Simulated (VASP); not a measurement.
# YS (Fm-3m) in VASP: notebook, part 2 of 3

VASP 6.6.1. The steps go on from the part before.

### Step 3. Single point, r2SCAN (strain -0.015 along x and y, -0.015 along z)

Contents of POSCAR:

```
YS
1.0
    0.0000000000      2.7024952500      2.7024952500
    2.7024952500      0.0000000000      2.7024952500
    2.7024952500      2.7024952500      0.0000000000
Y S
1 1
Direct
    0.5000000000      0.5000000000      0.5000000000
    0.0000000000      0.0000000000      0.0000000000
```

Contents of INCAR.step1:

```
SYSTEM = YS
ALGO     = Normal         ! electronic algorithm
EDIFF    = 1E-4           ! SCF threshold, eV
ENCUT    = 520            ! plane-wave cutoff, eV
GGA      = PE             ! functional
ISMEAR   = 0              ! smearing method
LASPH    = .True.         ! aspherical terms in the spheres
LCHARG   = .False.        ! write CHGCAR
LREAL    = .False.        ! projectors in reciprocal space
LWAVE    = .True.         ! write WAVECAR
NBANDS   = 16             ! bands
NELM     = 60             ! most SCF steps
PREC     = Accurate       ! precision mode
SIGMA    = 0.15           ! smearing width, eV
```

Contents of INCAR.step2:

```
SYSTEM = YS
ALGO     = Normal         ! electronic algorithm
EDIFF    = 1E-6           ! SCF threshold, eV
ENCUT    = 520            ! plane-wave cutoff, eV
ISIF     = 2              ! what is computed and relaxed
ISMEAR   = 0              ! smearing method
ISTART   = 1            
LASPH    = .True.         ! aspherical terms in the spheres
LCHARG   = .True.         ! write CHGCAR
LELF     = .True.         ! ELF
LMIXTAU  = .True.       
LREAL    = .False.        ! projectors in reciprocal space
LVHAR    = .True.       
LWAVE    = .False.        ! write WAVECAR
METAGGA  = R2SCAN         ! meta-GGA
NBANDS   = 16             ! bands
NELM     = 60             ! most SCF steps
PREC     = Accurate       ! precision mode
SIGMA    = 0.15           ! smearing width, eV
```

Contents of KPOINTS:

```
k-points
0
Gamma
  16 16 16
  0 0 0
```

Potentials or basis: VASP PAW PBE potentials, release 64 (Y_sv, S).

Command:

```console
cat potpaw_PBE.64/Y_sv/POTCAR potpaw_PBE.64/S/POTCAR > POTCAR
cp INCAR.step1 INCAR
mpirun -np 1 vasp_std > vasp.out
cp INCAR.step2 INCAR
mpirun -np 1 vasp_std > vasp.out
```

OUTCAR:

```text
SYSTEM = YS
   EDIFF = 1E-6
   ENCUT = 520
   ISIF = 2
   ISMEAR = 0
   ISTART = 1
   LASPH = .True.
   LREAL = .False.
   METAGGA = R2SCAN
   NELM = 60
   PREC = Accurate

 ion  position               nearest neighbor table
   1  0.500  0.500  0.500-   2 2.70   2 2.70   2 2.70   2 2.70   2 2.70   2 2.70
   2  0.000  0.000  0.000-   1 2.70   1 2.70   1 2.70   1 2.70   1 2.70   1 2.70

  LATTYP: Found a face centered cubic cell.
 ALAT       =     5.4049905000

  Lattice vectors:

 A1 = (   0.0000000000,   2.7024952500,   2.7024952500)
 A2 = (   2.7024952500,   0.0000000000,   2.7024952500)
 A3 = (   2.7024952500,   2.7024952500,   0.0000000000)

Analysis of symmetry for initial positions (statically):
=====================================================================
 Subroutine PRICEL returns:
 Original cell was already a primitive cell.

 Routine SETGRP: Setting up the symmetry group for a
 face centered cubic supercell.

 Subroutine GETGRP returns: Found 48 space group operations
 (whereof 48 operations were pure point group operations)
 out of a pool of 48 trial point group operations.

The static configuration has the point symmetry O_h .

Analysis of symmetry for dynamics (positions and initial velocities):
=====================================================================
 Subroutine PRICEL returns:
 Original cell was already a primitive cell.

 Routine SETGRP: Setting up the symmetry group for a
 face centered cubic supercell.

 Subroutine GETGRP returns: Found 48 space group operations
 (whereof 48 operations were pure point group operations)
 out of a pool of 48 trial point group operations.

The dynamic configuration has the point symmetry O_h .

 Subroutine INISYM returns: Found 48 space group operations
 (whereof 48 operations are pure point group operations),
 and found     1 'primitive' translations

----------------------------------------------------------------------------------------

                                     Primitive cell

  volume of cell :      39.4752

  direct lattice vectors                    reciprocal lattice vectors
     0.000000000  2.702495250  2.702495250    -0.185014201  0.185014201  0.185014201
     2.702495250  0.000000000  2.702495250     0.185014201 -0.185014201  0.185014201
     2.702495250  2.702495250  0.000000000     0.185014201  0.185014201 -0.185014201

  length of vectors
     3.821905435  3.821905435  3.821905435     0.320453997  0.320453997  0.320453997

  position of ions in fractional coordinates (direct lattice)
     0.500000000  0.500000000  0.500000000
     0.000000000  0.000000000  0.000000000

  ion indices of the primitive-cell ions
   primitive index   ion index
                 1           1
                 2           2

----------------------------------------------------------------------------------------

 KPOINTS: k-points

Automatic generation of k-mesh.
 Grid dimensions read from file:
 generate k-points for:   16   16   16

 Generating k-lattice:

  Cartesian coordinates                     Fractional coordinates (reciprocal lattice)
    -0.011563388  0.011563388  0.011563388     0.062500000  0.000000000  0.000000000
     0.011563388 -0.011563388  0.011563388     0.000000000  0.062500000  0.000000000
     0.011563388  0.011563388 -0.011563388     0.000000000  0.000000000  0.062500000

  Length of vectors
     0.020028375  0.020028375  0.020028375

  Shift w.r.t. Gamma in fractional coordinates (k-lattice)
     0.000000000  0.000000000  0.000000000

 Subroutine IBZKPT returns following result:
 ===========================================

 Found    145 irreducible k-points:

 Following reciprocal coordinates:
            Coordinates               Weight
  0.000000  0.000000  0.000000      1.000000
  0.062500  0.000000  0.000000      8.000000
  0.125000  0.000000  0.000000      8.000000
  0.187500  0.000000  0.000000      8.000000
  0.250000  0.000000  0.000000      8.000000
  0.312500  0.000000  0.000000      8.000000
[... 16 lines left out ...]
 -0.125000  0.062500  0.000000     24.000000
 -0.062500  0.062500  0.000000     12.000000
 [... further k-points ...]
   k-points           NKPTS =    145   k-points in BZ     NKDIM =    145   number of bands    NBANDS=     16
   number of dos      NEDOS =    301   number of ions     NIONS =      2
   total plane-waves  NPLWV =  21952
   dimension x,y,z NGX =    28 NGY =   28 NGZ =   28
   dimension x,y,z NGXF=    56 NGYF=   56 NGZF=   56
   ions per type =               1   1
   NGX,Y,Z   is equivalent  to a cutoff of  12.18, 12.18, 12.18 a.u.
   NGXF,Y,Z  is equivalent  to a cutoff of  24.36, 24.36, 24.36 a.u.
 SYSTEM =  YS
   PREC   = accura    normal or accurate (medium, high low for compatibility)
   ISTART =      1    job   : 0-new  1-cont  2-samecut
   ICHARG =      0    charge: 1-file 2-atom 10-const
   ISPIN  =      1    spin polarized calculation?
   LNONCOLLINEAR =      F non collinear calculations
   LSORBIT =      F    spin-orbit coupling
   LASPH  =      T    aspherical Exc in radial PAW
   ENCUT  =  520.0 eV  38.22 Ry    6.18 a.u.   7.11  7.11  7.11*2*pi/ulx,y,z
   NELM   =     60;   NELMIN=  2; NELMDL=  0     # of ELM steps
   EDIFF  = 0.1E-05   stopping-criterion for ELM
   LREAL  =      F    real-space projection
   EDIFFG = 0.1E-04   stopping-criterion for IOM
   NSW    =      0    number of steps for IOM
   IBRION =     -1    ionic relax: 0-MD 1-quasi-New 2-CG
   NFREE  =      0    steps in history (QN), initial steepest desc. (CG)
   ISIF   =      2    stress and relaxation
   ISYM   =      2    0-nonsym 1-usesym 2-fastsym
   POTIM  = 0.5000    time-step for ionic-motion
   TEBEG  =    0.0;   TEEND  =   0.0 temperature during run
   PSTRESS=    0.0 pullay stress
   NELECT =      17.0000    total number of electrons
   NUPDOWN=      -1.0000    fix difference up-down
   EMIN   =  10.00;   EMAX   =-10.00  energy-range for DOS
   EFERMI =   0.00;   METHOD = LEGACY
   ISMEAR =     0;   SIGMA  =   0.15  broadening in eV -4-tet -1-fermi 0-gaus
   EFERMI_NEDOS =   21; number of points for ismear=-14 and -15
   IALGO  =     38    algorithm
   IMIX   =      4    mixing-type and parameters
     AMIX     =   0.40;   BMIX     =  1.00
     AMIX_MAG =   1.60;   BMIX_MAG =  1.00
  volume/ion in A,a.u.               =      19.74       133.20
  Fermi-wavevector in a.u.,A,eV,Ry     =   1.236278  2.336227 20.794923  1.528384
  Thomas-Fermi vector in A             =   2.370893
   LORBIT       =      0    0 simple, 1 ext, 2 COOP (PROOUT), +10 PAW based schemes
   METAGGA = R2SCAN    functional components
   LHFCALC =     F    Hartree Fock is set to
   AEXX    =    0.0000 exact exchange contribution
   IVDW    =     0    specifies the selected vdW correction
   LEPSILON=     F    determine dielectric tensor
   LRPA    =     F    only Hartree local field effects (RPA)
 non-spin polarized calculation
 Gauss-broadening in eV      SIGMA  =   0.15
  energy-cutoff  :      520.00
  volume of cell :       39.48
 maximum number of plane-waves:      1075
   NGX = 15   NGY = 15   NGZ = 15

 number of electron      16.9999998 magnetization

 Free energy of the ion-electron system (eV)
  ---------------------------------------------------
  ext. energy  EPLUGINS =         0.00000000
  ---------------------------------------------------
  free energy    TOTEN  =       -32.78104112 eV

  energy without entropy =      -32.77257644  energy(sigma->0) =      -32.77680878

 E-fermi :   7.4789     XC(G=0): -11.2954

 val. band max:        7.4592705887   @ k =  -0.4375   0.3125   0.1250
 cond. band min:       7.4823371156   @ k =   0.0625   0.0625   0.0000
 fundamental gap:      0.0230665269
 Fermi energy:         7.4789292598

 k-point     1 :       0.0000    0.0000    0.0000
  band No.  band energies     occupation
      1     -37.4614      2.00000
      2     -16.7447      2.00000
      3     -16.7447      2.00000
      4     -16.7447      2.00000
      5      -8.7644      2.00000
      6       3.5661      2.00000
[... 8 lines left out ...]
     15      14.7365      0.00000
     16      20.6697      0.00000
[... 419 lines left out ...]
 k-point    24 :      -0.0625    0.0625    0.0000
  band No.  band energies     occupation
      1     -37.4576      2.00000
      2     -16.8003      2.00000
      3     -16.7564      2.00000
      4     -16.7447      2.00000
      5      -8.6285      2.00000
      6       2.9457      2.00000
[... 8 lines left out ...]
     15      15.2548      0.00000
     16      19.6084      0.00000

 [... further k-points ...]

------------------------ aborting loop because EDIFF is reached ----------------------------------------

  FORCE on cell =-STRESS in cart. coord.  units (eV):
  Direction    XX          YY          ZZ          XY          YZ          ZX
  --------------------------------------------------------------------------------------
  -------------------------------------------------------------------------------------
  Total        1.8543372      1.8543372      1.8543372     -0.0000000     -0.0000000      0.0000000
  in kB       75.2617800     75.2617800     75.2617800     -0.0000000     -0.0000000      0.0000000
  external PRESSURE =      75.2617800 kB  Pullay stress =       0.0000000 kB

 VOLUME and BASIS-vectors are now :
 -----------------------------------------------------------------------------
  energy-cutoff  :      520.00
  volume of cell :       39.48
      direct lattice vectors                 reciprocal lattice vectors
     0.000000000  2.702495250  2.702495250    -0.185014201  0.185014201  0.185014201
     2.702495250  0.000000000  2.702495250     0.185014201 -0.185014201  0.185014201
     2.702495250  2.702495250  0.000000000     0.185014201  0.185014201 -0.185014201

 POSITION                                       TOTAL-FORCE (eV/Angst)
 -----------------------------------------------------------------------------------
      2.70250      2.70250      2.70250        -0.000000     -0.000000     -0.000000
      0.00000      0.00000      0.00000         0.000000      0.000000      0.000000
 -----------------------------------------------------------------------------------
    total drift:                                0.000000      0.000000      0.000000

  FREE ENERGIE OF THE ION-ELECTRON SYSTEM (eV)
  ---------------------------------------------------
  free  energy   TOTEN  =       -32.7810411230 eV

  energy  without entropy=      -32.7725764385  energy(sigma->0) =      -32.77680878
```

It took 7.3 min on 1 thread of Intel Xeon 8259CL, shared host; peak memory 0.26 GiB.

Results:

```yaml
Free_energy: -32.7810 eV
Pressure: 7.5 GPa
Band_gap_on_the_k_mesh: zero (an odd number of electrons rules out a gap without spin polarisation)
```

Levels at points of the mesh, in eV from the Fermi level:
```csv
k point,band 5,band 6,band 7,band 8,band 9,band 10,band 11,band 12,band 13,band 14
"(0.00, 0.00, 0.00)",-16.24,-3.91,-3.91,-3.91,-0.23,-0.23,-0.23,0.69,0.69,2.10
"(0.50, 0.00, 0.00)",-14.75,-7.78,-5.90,-5.90,2.23,3.03,3.08,3.08,6.22,6.22
"(0.50, 0.50, 0.00)",-15.59,-6.09,-4.64,-4.64,-2.55,2.04,3.85,4.17,4.17,4.66
```

Caveat: the cell differs from its parent crystal (strain -0.015 along x and y, -0.015 along z); the cell stands under pressure; the PAW data sets were made with another functional, which shifts forces and pressure a little.

### Step 4. Single point, r2SCAN (strain +0.015 along x and y, +0.015 along z)

Contents of POSCAR:

```
YS
1.0
    0.0000000000      2.7848047500      2.7848047500
    2.7848047500      0.0000000000      2.7848047500
    2.7848047500      2.7848047500      0.0000000000
Y S
1 1
Direct
    0.5000000000      0.5000000000      0.5000000000
    0.0000000000      0.0000000000      0.0000000000
```

Contents of INCAR.step1:

```
  PREC = Accurate
  ENCUT = 520
  ISMEAR = 0
  SIGMA = 0.15
  LREAL = F
  LASPH = T
  NELM = 100
  NBANDS = 16
  GGA = PE
  ALGO = Normal
  EDIFF = 1E-4
  LWAVE = T
  LCHARG = F
```

Contents of INCAR.step2:

```
  PREC = Accurate
  ENCUT = 520
  EDIFF = 1E-6
  ISMEAR = 0
  SIGMA = 0.15
  LREAL = F
  LASPH = T
  NELM = 100
  ALGO = Normal
  ISIF = 2
  LWAVE = F
  LCHARG = T
  METAGGA = R2SCAN
  LMIXTAU = T
  LELF = T
  LVHAR = T
  NBANDS = 16
  ISTART = 1
```

Contents of KPOINTS:

```
Automatic mesh
0
Gamma
  16 16 16
```

Command:

```console
cat potpaw_PBE.64/Y_sv/POTCAR potpaw_PBE.64/S/POTCAR > POTCAR
cp INCAR.step1 INCAR
mpirun -np 1 vasp_std > vasp.out
cp INCAR.step2 INCAR
mpirun -np 1 vasp_std > vasp.out
```

Wall time 12 min (1 thread of Intel Xeon 8259CL, shared host); peak memory 0.27 GiB.

It converged, with:

```yaml
Free_energy: -32.8336 eV
Pressure: -2.3 GPa
Band_gap_on_the_k_mesh: zero (an odd number of electrons rules out a gap without spin polarisation)
```

Levels at points of the mesh, in eV from the Fermi level:
| k point | band 5 | band 6 | band 7 | band 8 | band 9 | band 10 | band 11 | band 12 | band 13 | band 14 |
| --- | --- | --- | --- | --- | --- | --- | --- | --- | --- | --- |
| (0.00, 0.00, 0.00) | -15.97 | -3.97 | -3.97 | -3.97 | -0.18 | -0.18 | -0.18 | 0.65 | 0.65 | 1.33 |
| (0.50, 0.00, 0.00) | -14.80 | -7.48 | -5.68 | -5.68 | 2.02 | 2.61 | 2.70 | 2.70 | 5.90 | 5.90 |
| (0.50, 0.50, 0.00) | -15.37 | -6.08 | -4.68 | -4.68 | -2.29 | 1.85 | 3.24 | 3.66 | 3.66 | 3.93 |

Caveat: the cell differs from its parent crystal (strain +0.015 along x and y, +0.015 along z); the PAW data sets were made with another functional, which shifts forces and pressure a little.

(Part 2 of 3 ends here.)
